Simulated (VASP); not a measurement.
# LuSe (Fm-3m) in VASP: a series of runs

Runs on LuSe. Level: PBEsol. Tasks: single point, relaxation of the atoms.

Program: VASP 6.6.1. These are calculated values, not measurements. Logs are shortened: lines on timing, memory, paths and dates and some standing lists are left out, and cuts for length are marked.

## 1. The cell of the first run

Symmetry: Fm-3m, No. 225, cubic system. Conventional cell: a = 5.595 Å, b = 5.595 Å, c = 5.595 Å, α = 90.00°, β = 90.00°, γ = 90.00°. Within 3.7 Å of Lu (site symmetry m-3m) lie 6 Se at 2.80 Å. Within 3.7 Å of Se (site symmetry m-3m) lie 6 Lu at 2.80 Å.

## 2. Single point, PBEsol

The input, INCAR:

```
SYSTEM = LuSe
PREC = Accurate ; ENCUT = 520
EDIFF = 1E-6 ; ISMEAR = -1
SIGMA = 0.05 ; LREAL = .FALSE.
LASPH = .TRUE. ; NELM = 60
ALGO = Normal ; ISIF = 2
LWAVE = .FALSE. ; LCHARG = .FALSE.
GGA = PS ; NBANDS = 22
```

The input, KPOINTS:

```
regular mesh
0
G
  11 11 11
  0 0 0
```

The input, POSCAR:

```
LuSe
1.0
    0.0000000000      2.7972694992      2.7972694992
    2.7972694992      0.0000000000      2.7972694992
    2.7972694992      2.7972694992      0.0000000000
Lu Se
1 1
Direct
    0.0000000000      0.0000000000      0.0000000000
    0.5000000000      0.5000000000      0.5000000000
```

Potentials or basis: VASP PAW PBE potentials, release 64 (Lu, Se).

Run with:

```bash
$ cat potpaw_PBE.64/Lu/POTCAR potpaw_PBE.64/Se/POTCAR > POTCAR
$ mpirun -np 1 vasp_std > vasp.out
```

OUTCAR:

```text
SYSTEM = LuSe
   PREC = Accurate
   ENCUT = 520
   EDIFF = 1E-6
   ISMEAR = -1
   LREAL = .FALSE.
   LASPH = .TRUE.
   NELM = 60
   ISIF = 2
   GGA = PS

 ion  position               nearest neighbor table
   1  0.000  0.000  0.000-   2 2.80   2 2.80   2 2.80   2 2.80   2 2.80   2 2.80
   2  0.500  0.500  0.500-   1 2.80   1 2.80   1 2.80   1 2.80   1 2.80   1 2.80

  LATTYP: Found a face centered cubic cell.
 ALAT       =     5.5945389984

  Lattice vectors:

 A1 = (   0.0000000000,   2.7972694992,   2.7972694992)
 A2 = (   2.7972694992,   0.0000000000,   2.7972694992)
 A3 = (   2.7972694992,   2.7972694992,   0.0000000000)

Analysis of symmetry for initial positions (statically):
=====================================================================
 Subroutine PRICEL returns:
 Original cell was already a primitive cell.

 Routine SETGRP: Setting up the symmetry group for a
 face centered cubic supercell.

 Subroutine GETGRP returns: Found 48 space group operations
 (whereof 48 operations were pure point group operations)
 out of a pool of 48 trial point group operations.

The static configuration has the point symmetry O_h .

Analysis of symmetry for dynamics (positions and initial velocities):
=====================================================================
 Subroutine PRICEL returns:
 Original cell was already a primitive cell.

 Routine SETGRP: Setting up the symmetry group for a
 face centered cubic supercell.

 Subroutine GETGRP returns: Found 48 space group operations
 (whereof 48 operations were pure point group operations)
 out of a pool of 48 trial point group operations.

The dynamic configuration has the point symmetry O_h .

 Subroutine INISYM returns: Found 48 space group operations
 (whereof 48 operations are pure point group operations),
 and found     1 'primitive' translations

----------------------------------------------------------------------------------------

                                     Primitive cell

  volume of cell :      43.7757

  direct lattice vectors                    reciprocal lattice vectors
     0.000000000  2.797269499  2.797269499    -0.178745738  0.178745738  0.178745738
     2.797269499  0.000000000  2.797269499     0.178745738 -0.178745738  0.178745738
     2.797269499  2.797269499  0.000000000     0.178745738  0.178745738 -0.178745738

  length of vectors
     3.955936463  3.955936463  3.955936463     0.309596699  0.309596699  0.309596699

  position of ions in fractional coordinates (direct lattice)
     0.000000000  0.000000000  0.000000000
     0.500000000  0.500000000  0.500000000

  ion indices of the primitive-cell ions
   primitive index   ion index
                 1           1
                 2           2

----------------------------------------------------------------------------------------

 KPOINTS: regular mesh

Automatic generation of k-mesh.
 Grid dimensions read from file:
 generate k-points for:   11   11   11

 Generating k-lattice:

  Cartesian coordinates                     Fractional coordinates (reciprocal lattice)
    -0.016249613  0.016249613  0.016249613     0.090909091  0.000000000  0.000000000
     0.016249613 -0.016249613  0.016249613     0.000000000  0.090909091  0.000000000
     0.016249613  0.016249613 -0.016249613     0.000000000  0.000000000  0.090909091

  Length of vectors
     0.028145154  0.028145154  0.028145154

  Shift w.r.t. Gamma in fractional coordinates (k-lattice)
     0.000000000  0.000000000  0.000000000

 Subroutine IBZKPT returns following result:
 ===========================================

 Found     56 irreducible k-points:

 Following reciprocal coordinates:
            Coordinates               Weight
  0.000000  0.000000  0.000000      1.000000
  0.090909  0.000000  0.000000      8.000000
  0.181818  0.000000  0.000000      8.000000
  0.272727  0.000000  0.000000      8.000000
  0.363636  0.000000  0.000000      8.000000
  0.454545  0.000000  0.000000      8.000000
[... 16 lines left out ...]
 -0.272727  0.181818  0.000000     24.000000
 -0.181818  0.181818  0.000000     12.000000
 [... further k-points ...]
   k-points           NKPTS =     56   k-points in BZ     NKDIM =     56   number of bands    NBANDS=     22
   number of dos      NEDOS =    301   number of ions     NIONS =      2
   total plane-waves  NPLWV =  27000
   dimension x,y,z NGX =    30 NGY =   30 NGZ =   30
   dimension x,y,z NGXF=    60 NGYF=   60 NGZF=   60
   ions per type =               1   1
   NGX,Y,Z   is equivalent  to a cutoff of  12.61, 12.61, 12.61 a.u.
   NGXF,Y,Z  is equivalent  to a cutoff of  25.21, 25.21, 25.21 a.u.
 SYSTEM =  LuSe
   PREC   = accura    normal or accurate (medium, high low for compatibility)
   ISTART =      0    job   : 0-new  1-cont  2-samecut
   ICHARG =      2    charge: 1-file 2-atom 10-const
   ISPIN  =      1    spin polarized calculation?
   LNONCOLLINEAR =      F non collinear calculations
   LSORBIT =      F    spin-orbit coupling
   LASPH  =      T    aspherical Exc in radial PAW
   ENCUT  =  520.0 eV  38.22 Ry    6.18 a.u.   7.36  7.36  7.36*2*pi/ulx,y,z
   NELM   =     60;   NELMIN=  2; NELMDL= -5     # of ELM steps
   EDIFF  = 0.1E-05   stopping-criterion for ELM
   LREAL  =      F    real-space projection
   EDIFFG = 0.1E-04   stopping-criterion for IOM
   NSW    =      0    number of steps for IOM
   IBRION =     -1    ionic relax: 0-MD 1-quasi-New 2-CG
   NFREE  =      0    steps in history (QN), initial steepest desc. (CG)
   ISIF   =      2    stress and relaxation
   ISYM   =      2    0-nonsym 1-usesym 2-fastsym
   POTIM  = 0.5000    time-step for ionic-motion
   TEBEG  =    0.0;   TEEND  =   0.0 temperature during run
   PSTRESS=    0.0 pullay stress
   NELECT =      31.0000    total number of electrons
   NUPDOWN=      -1.0000    fix difference up-down
   EMIN   =  10.00;   EMAX   =-10.00  energy-range for DOS
   EFERMI =   0.00;   METHOD = LEGACY
   ISMEAR =    -1;   SIGMA  =   0.05  broadening in eV -4-tet -1-fermi 0-gaus
   EFERMI_NEDOS =   21; number of points for ismear=-14 and -15
   IALGO  =     38    algorithm
   IMIX   =      4    mixing-type and parameters
     AMIX     =   0.40;   BMIX     =  1.00
     AMIX_MAG =   1.60;   BMIX_MAG =  1.00
  volume/ion in A,a.u.               =      21.89       147.71
  Fermi-wavevector in a.u.,A,eV,Ry     =   1.459210  2.757507 28.970795  2.129293
  Thomas-Fermi vector in A             =   2.575804
   LORBIT       =      0    0 simple, 1 ext, 2 COOP (PROOUT), +10 PAW based schemes
   GGA     = PS    functional components
   LHFCALC =     F    Hartree Fock is set to
   AEXX    =    0.0000 exact exchange contribution
   IVDW    =     0    specifies the selected vdW correction
   LEPSILON=     F    determine dielectric tensor
   LRPA    =     F    only Hartree local field effects (RPA)
 non-spin polarized calculation
  energy-cutoff  :      520.00
  volume of cell :       43.78
 maximum number of plane-waves:      1243
 NGX is ok and might be reduce to    30
   NGX = 15   NGY = 15   NGZ = 15

 number of electron      30.9999994 magnetization

 Free energy of the ion-electron system (eV)
  ---------------------------------------------------
  ext. energy  EPLUGINS =         0.00000000
  ---------------------------------------------------
  free energy    TOTEN  =       -12.02901241 eV

  energy without entropy =      -12.01997283  energy(sigma->0) =      -12.02449262

 E-fermi :   5.6439     XC(G=0): -11.1978

 val. band max:        5.6412334843   @ k =  -0.4545   0.3636   0.1818
 cond. band min:       5.6936953783   @ k =  -0.0909   0.0909   0.0000
 fundamental gap:      0.0524618941
 Fermi energy:         5.6439184080

 k-point     1 :       0.0000    0.0000    0.0000
  band No.  band energies     occupation
      1     -51.6832      2.00000
      2     -22.3477      2.00000
      3     -22.3477      2.00000
      4     -22.3477      2.00000
      5     -10.1459      2.00000
      6      -0.5607      2.00000
[... 14 lines left out ...]
     21       6.3474      0.00000
     22      12.1613      0.00000

 k-point     2 :       0.0909    0.0000    0.0000
  band No.  band energies     occupation
      1     -51.6828      2.00000
      2     -22.3629      2.00000
      3     -22.3488      2.00000
      4     -22.3488      2.00000
      5     -10.0601      2.00000
      6      -0.5767      2.00000
[... 14 lines left out ...]
     21       6.7715      0.00000
     22      12.5427      0.00000

 k-point     3 :       0.1818    0.0000    0.0000
  band No.  band energies     occupation
      1     -51.6818      2.00000
      2     -22.4034      2.00000
      3     -22.3518      2.00000
      4     -22.3518      2.00000
      5      -9.8205      2.00000
      6      -0.6446      2.00000
[... 14 lines left out ...]
     21       7.9962      0.00000
     22      13.3884      0.00000

 k-point     4 :       0.2727    0.0000    0.0000
  band No.  band energies     occupation
      1     -51.6805      2.00000
      2     -22.4555      2.00000
      3     -22.3558      2.00000
      4     -22.3558      2.00000
      5      -9.4811      2.00000
      6      -0.9159      2.00000
[... 14 lines left out ...]
     21       9.2873      0.00000
     22      12.9863      0.00000

 k-point     5 :       0.3636    0.0000    0.0000
  band No.  band energies     occupation
      1     -51.6792      2.00000
      2     -22.5026      2.00000
      3     -22.3594      2.00000
      4     -22.3594      2.00000
      5      -9.1346      2.00000
      6      -1.5429      2.00000
[... 14 lines left out ...]
     21      10.4573      0.00000
     22      13.0210      0.00000

 k-point     6 :       0.4545    0.0000    0.0000
  band No.  band energies     occupation
      1     -51.6785      2.00000
      2     -22.5302      2.00000
      3     -22.3616      2.00000
      4     -22.3616      2.00000
      5      -8.9073      2.00000
      6      -1.9959      2.00000
[... 14 lines left out ...]
     21      11.1595      0.00000
     22      12.4299      0.00000

 k-point     7 :       0.0909    0.0909    0.0000
  band No.  band energies     occupation
      1     -51.6827      2.00000
      2     -22.3616      2.00000
      3     -22.3523      2.00000
      4     -22.3523      2.00000
      5     -10.0347      2.00000
      6      -0.5765      2.00000
[... 324 lines left out ...]
      6      -1.3607      2.00000
[... 14 lines left out ...]
     21      10.4821      0.00000
     22      12.3326      0.00000

 k-point    21 :      -0.4545    0.1818    0.0000
  band No.  band energies     occupation
      1     -51.6778      2.00000
      2     -22.5103      2.00000
      3     -22.3949      2.00000
      4     -22.3725      2.00000
      5      -8.9480      2.00000
      6      -1.5696      2.00000
[... 14 lines left out ...]
     21      10.3717      0.00000
     22      12.5098      0.00000

 k-point    22 :      -0.3636    0.1818    0.0000
  band No.  band energies     occupation
      1     -51.6781      2.00000
      2     -22.5026      2.00000
      3     -22.3998      2.00000
      4     -22.3659      2.00000
      5      -8.9834      2.00000
      6      -1.5356      2.00000
[... 14 lines left out ...]
     21      11.7669      0.00000
     22      13.0830      0.00000

 k-point    23 :      -0.2727    0.1818    0.0000
  band No.  band energies     occupation
      1     -51.6789      2.00000
      2     -22.4788      2.00000
      3     -22.3968      2.00000
      4     -22.3584      2.00000
      5      -9.1650      2.00000
      6      -1.2661      2.00000
[... 14 lines left out ...]
     21      11.8626      0.00000
     22      13.4102      0.00000

 k-point    24 :      -0.1818    0.1818    0.0000
  band No.  band energies     occupation
      1     -51.6800      2.00000
      2     -22.4490      2.00000
      3     -22.3840      2.00000
      4     -22.3525      2.00000
      5      -9.4206      2.00000
      6      -0.9189      2.00000
[... 14 lines left out ...]
     21      10.4040      0.00000
     22      13.0405      0.00000

 [... further k-points ...]
[... 5 lines left out ...]
  --------------------------------------------------------------------------------------
  -------------------------------------------------------------------------------------
  Total       -0.4531013     -0.4531013     -0.4531013      0.0000000      0.0000000     -0.0000000
  in kB      -16.5833765    -16.5833765    -16.5833765      0.0000000      0.0000000     -0.0000000
  external PRESSURE =     -16.5833765 kB  Pullay stress =       0.0000000 kB

 VOLUME and BASIS-vectors are now :
 -----------------------------------------------------------------------------
  energy-cutoff  :      520.00
  volume of cell :       43.78
      direct lattice vectors                 reciprocal lattice vectors
     0.000000000  2.797269499  2.797269499    -0.178745738  0.178745738  0.178745738
     2.797269499  0.000000000  2.797269499     0.178745738 -0.178745738  0.178745738
     2.797269499  2.797269499  0.000000000     0.178745738  0.178745738 -0.178745738

 POSITION                                       TOTAL-FORCE (eV/Angst)
 -----------------------------------------------------------------------------------
      0.00000      0.00000      0.00000         0.000000      0.000000      0.000000
      2.79727      2.79727      2.79727        -0.000000     -0.000000     -0.000000
 -----------------------------------------------------------------------------------
    total drift:                               -0.000000      0.000000      0.000000

  FREE ENERGIE OF THE ION-ELECTRON SYSTEM (eV)
  ---------------------------------------------------
  free  energy   TOTEN  =       -12.0290124072 eV

  energy  without entropy=      -12.0199728328  energy(sigma->0) =      -12.02449262
```

Wall time 60 s (1 thread of Intel Xeon 6975P-C, shared host); peak memory 0.22 GiB.

Results:

* Free energy: -12.0290 eV
* Pressure: -1.7 GPa

Levels at points of the mesh, in eV from the Fermi level:
```tsv
k point	band 14	band 15	band 16	band 17	band 18	band 19
(0.00, 0.00, 0.00)	-2.91	-2.91	-0.20	-0.20	-0.20	0.21
```

Caveat: the PAW data sets were made with another functional, which shifts forces and pressure a little; spin-orbit coupling is left out, which moves the levels of the heavy elements.

## 3. Relaxation of the atoms, PBEsol

This run uses another cell than the first one, of 8.76 Å³/atom, 0.400 times its volume.

The input, INCAR:

```
ALGO = Normal ; EDIFF = 1E-6
EDIFFG = -0.01 ; ENCUT = 520
GGA = PS ; IBRION = 2
ISIF = 2 ; ISMEAR = -1
LASPH = T ; LCHARG = F
LREAL = F ; LWAVE = F
NELM = 60 ; NSW = 50
PREC = Accurate ; SIGMA = 0.05
```

The input, KPOINTS:

```
k-points
0
Gamma
  11 11 11
```

The input, POSCAR:

```
LuSe
1.0
    0.0000000000      2.0610457890      2.0610457890
    2.0610457890      0.0000000000      2.0610457890
    2.0610457890      2.0610457890      0.0000000000
Lu Se
1 1
Direct
    0.0000000000      0.0000000000      0.0000000000
    0.5000000000      0.5000000000      0.5000000000
```

Potentials or basis: VASP PAW PBE potentials, release 64 (Lu, Se).

Run with:

```bash
$ cat potpaw_PBE.64/Lu/POTCAR potpaw_PBE.64/Se/POTCAR > POTCAR
$ mpirun -np 1 vasp_std > vasp.out
```

OUTCAR:

```text
EDIFF = 1E-6
   EDIFFG = -0.01
   ENCUT = 520
   GGA = PS
   IBRION = 2
   ISIF = 2
   ISMEAR = -1
   LASPH = T
   LREAL = F
   NELM = 60
   NSW = 50
   PREC = Accurate

 ion  position               nearest neighbor table
   1  0.000  0.000  0.000-   2 2.06   2 2.06   2 2.06   2 2.06   2 2.06   2 2.06
   2  0.500  0.500  0.500-   1 2.06   1 2.06   1 2.06   1 2.06   1 2.06   1 2.06

  LATTYP: Found a face centered cubic cell.
 ALAT       =     4.1220915780

  Lattice vectors:

 A1 = (   0.0000000000,   2.0610457890,   2.0610457890)
[... 698 lines left out ...]
      6       4.4928      2.00000
[... 11 lines left out ...]
     18      18.0726      0.00000
     19      20.2439      0.00000

 [... further k-points ...]
[... 5 lines left out ...]
  --------------------------------------------------------------------------------------
  -------------------------------------------------------------------------------------
  Total       59.0992410     59.0992410     59.0992410      0.0000000      0.0000000      0.0000000
  in kB     5407.5378636   5407.5378636   5407.5378636      0.0000000      0.0000000      0.0000000
  external PRESSURE =    5407.5378636 kB  Pullay stress =       0.0000000 kB

 VOLUME and BASIS-vectors are now :
 -----------------------------------------------------------------------------
  energy-cutoff  :      520.00
  volume of cell :       17.51
      direct lattice vectors                 reciprocal lattice vectors
     0.000000000  2.061045789  2.061045789    -0.242595290  0.242595290  0.242595290
     2.061045789  0.000000000  2.061045789     0.242595290 -0.242595290  0.242595290
     2.061045789  2.061045789  0.000000000     0.242595290  0.242595290 -0.242595290

 POSITION                                       TOTAL-FORCE (eV/Angst)
 -----------------------------------------------------------------------------------
      0.00000      0.00000      0.00000        -0.000000      0.000000      0.000000
      2.06105      2.06105      2.06105         0.000000     -0.000000     -0.000000
 -----------------------------------------------------------------------------------
    total drift:                                0.000000     -0.000000     -0.000000

  FREE ENERGIE OF THE ION-ELECTRON SYSTEM (eV)
  ---------------------------------------------------
  free  energy   TOTEN  =         7.8826072772 eV

  energy  without entropy=        7.8895430841  energy(sigma->0) =        7.88607518

 reached required accuracy - stopping structural energy minimisation
```

OSZICAR:

```text
N       E                     dE             d eps       ncg     rms          rms(c)
DAV:   1     0.143181763267E+03    0.14318E+03   -0.12771E+04  2670   0.539E+03
DAV:   2     0.181649238332E+02   -0.12502E+03   -0.11938E+03  2181   0.473E+02
DAV:   3     0.766860392882E+01   -0.10496E+02   -0.10267E+02  2269   0.104E+02
DAV:   4     0.719508926596E+01   -0.47351E+00   -0.46179E+00  2713   0.200E+01
DAV:   5     0.717263462568E+01   -0.22455E-01   -0.22438E-01  2678   0.401E+00    0.298E+01
DAV:   6     0.777379399277E+01    0.60116E+00   -0.12100E+01  2956   0.141E+02    0.166E+01
DAV:   7     0.796695222374E+01    0.19316E+00   -0.15028E+00  2734   0.710E+01    0.980E+00
DAV:   8     0.788059021742E+01   -0.86362E-01   -0.40905E-01  3332   0.550E+00    0.115E+00
DAV:   9     0.787763391729E+01   -0.29563E-02   -0.46906E-02  2781   0.129E+01    0.701E-01
DAV:  10     0.788269890136E+01    0.50650E-02   -0.31565E-02  3074   0.101E+01    0.842E-02
DAV:  11     0.788262039041E+01   -0.78511E-04   -0.23411E-03  3479   0.132E+00    0.543E-02
DAV:  12     0.788260259997E+01   -0.17790E-04   -0.22386E-04  2999   0.163E-01    0.196E-02
DAV:  13     0.788260674671E+01    0.41467E-05   -0.16944E-05  3115   0.204E-01    0.723E-03
DAV:  14     0.788260727723E+01    0.53051E-06   -0.11782E-06  1558   0.591E-02
   1 F= 0.78826073E+01 E0= 0.78860752E+01  d E =0.788261E+01
```

Wall time 19 s (1 thread of Intel Xeon 6975P-C, shared host); peak memory 0.17 GiB.

Results:

| Property | Result |
| --- | --- |
| Free energy | 7.8826 eV |
| Pressure after relaxing | 540.8 GPa |

Final structure:
```
Lu Se
1.0
     0.00000    2.06105    2.06105
     2.06105    0.00000    2.06105
     2.06105    2.06105    0.00000
Lu Se
1 1
Direct
  0.00000 0.00000 0.00000
  0.50000 0.50000 0.50000
```

Caveat: the relaxation stopped at its first step, so nothing moved; the PAW data sets were made with another functional, which shifts forces and pressure a little; spin-orbit coupling is left out, which moves the levels of the heavy elements.
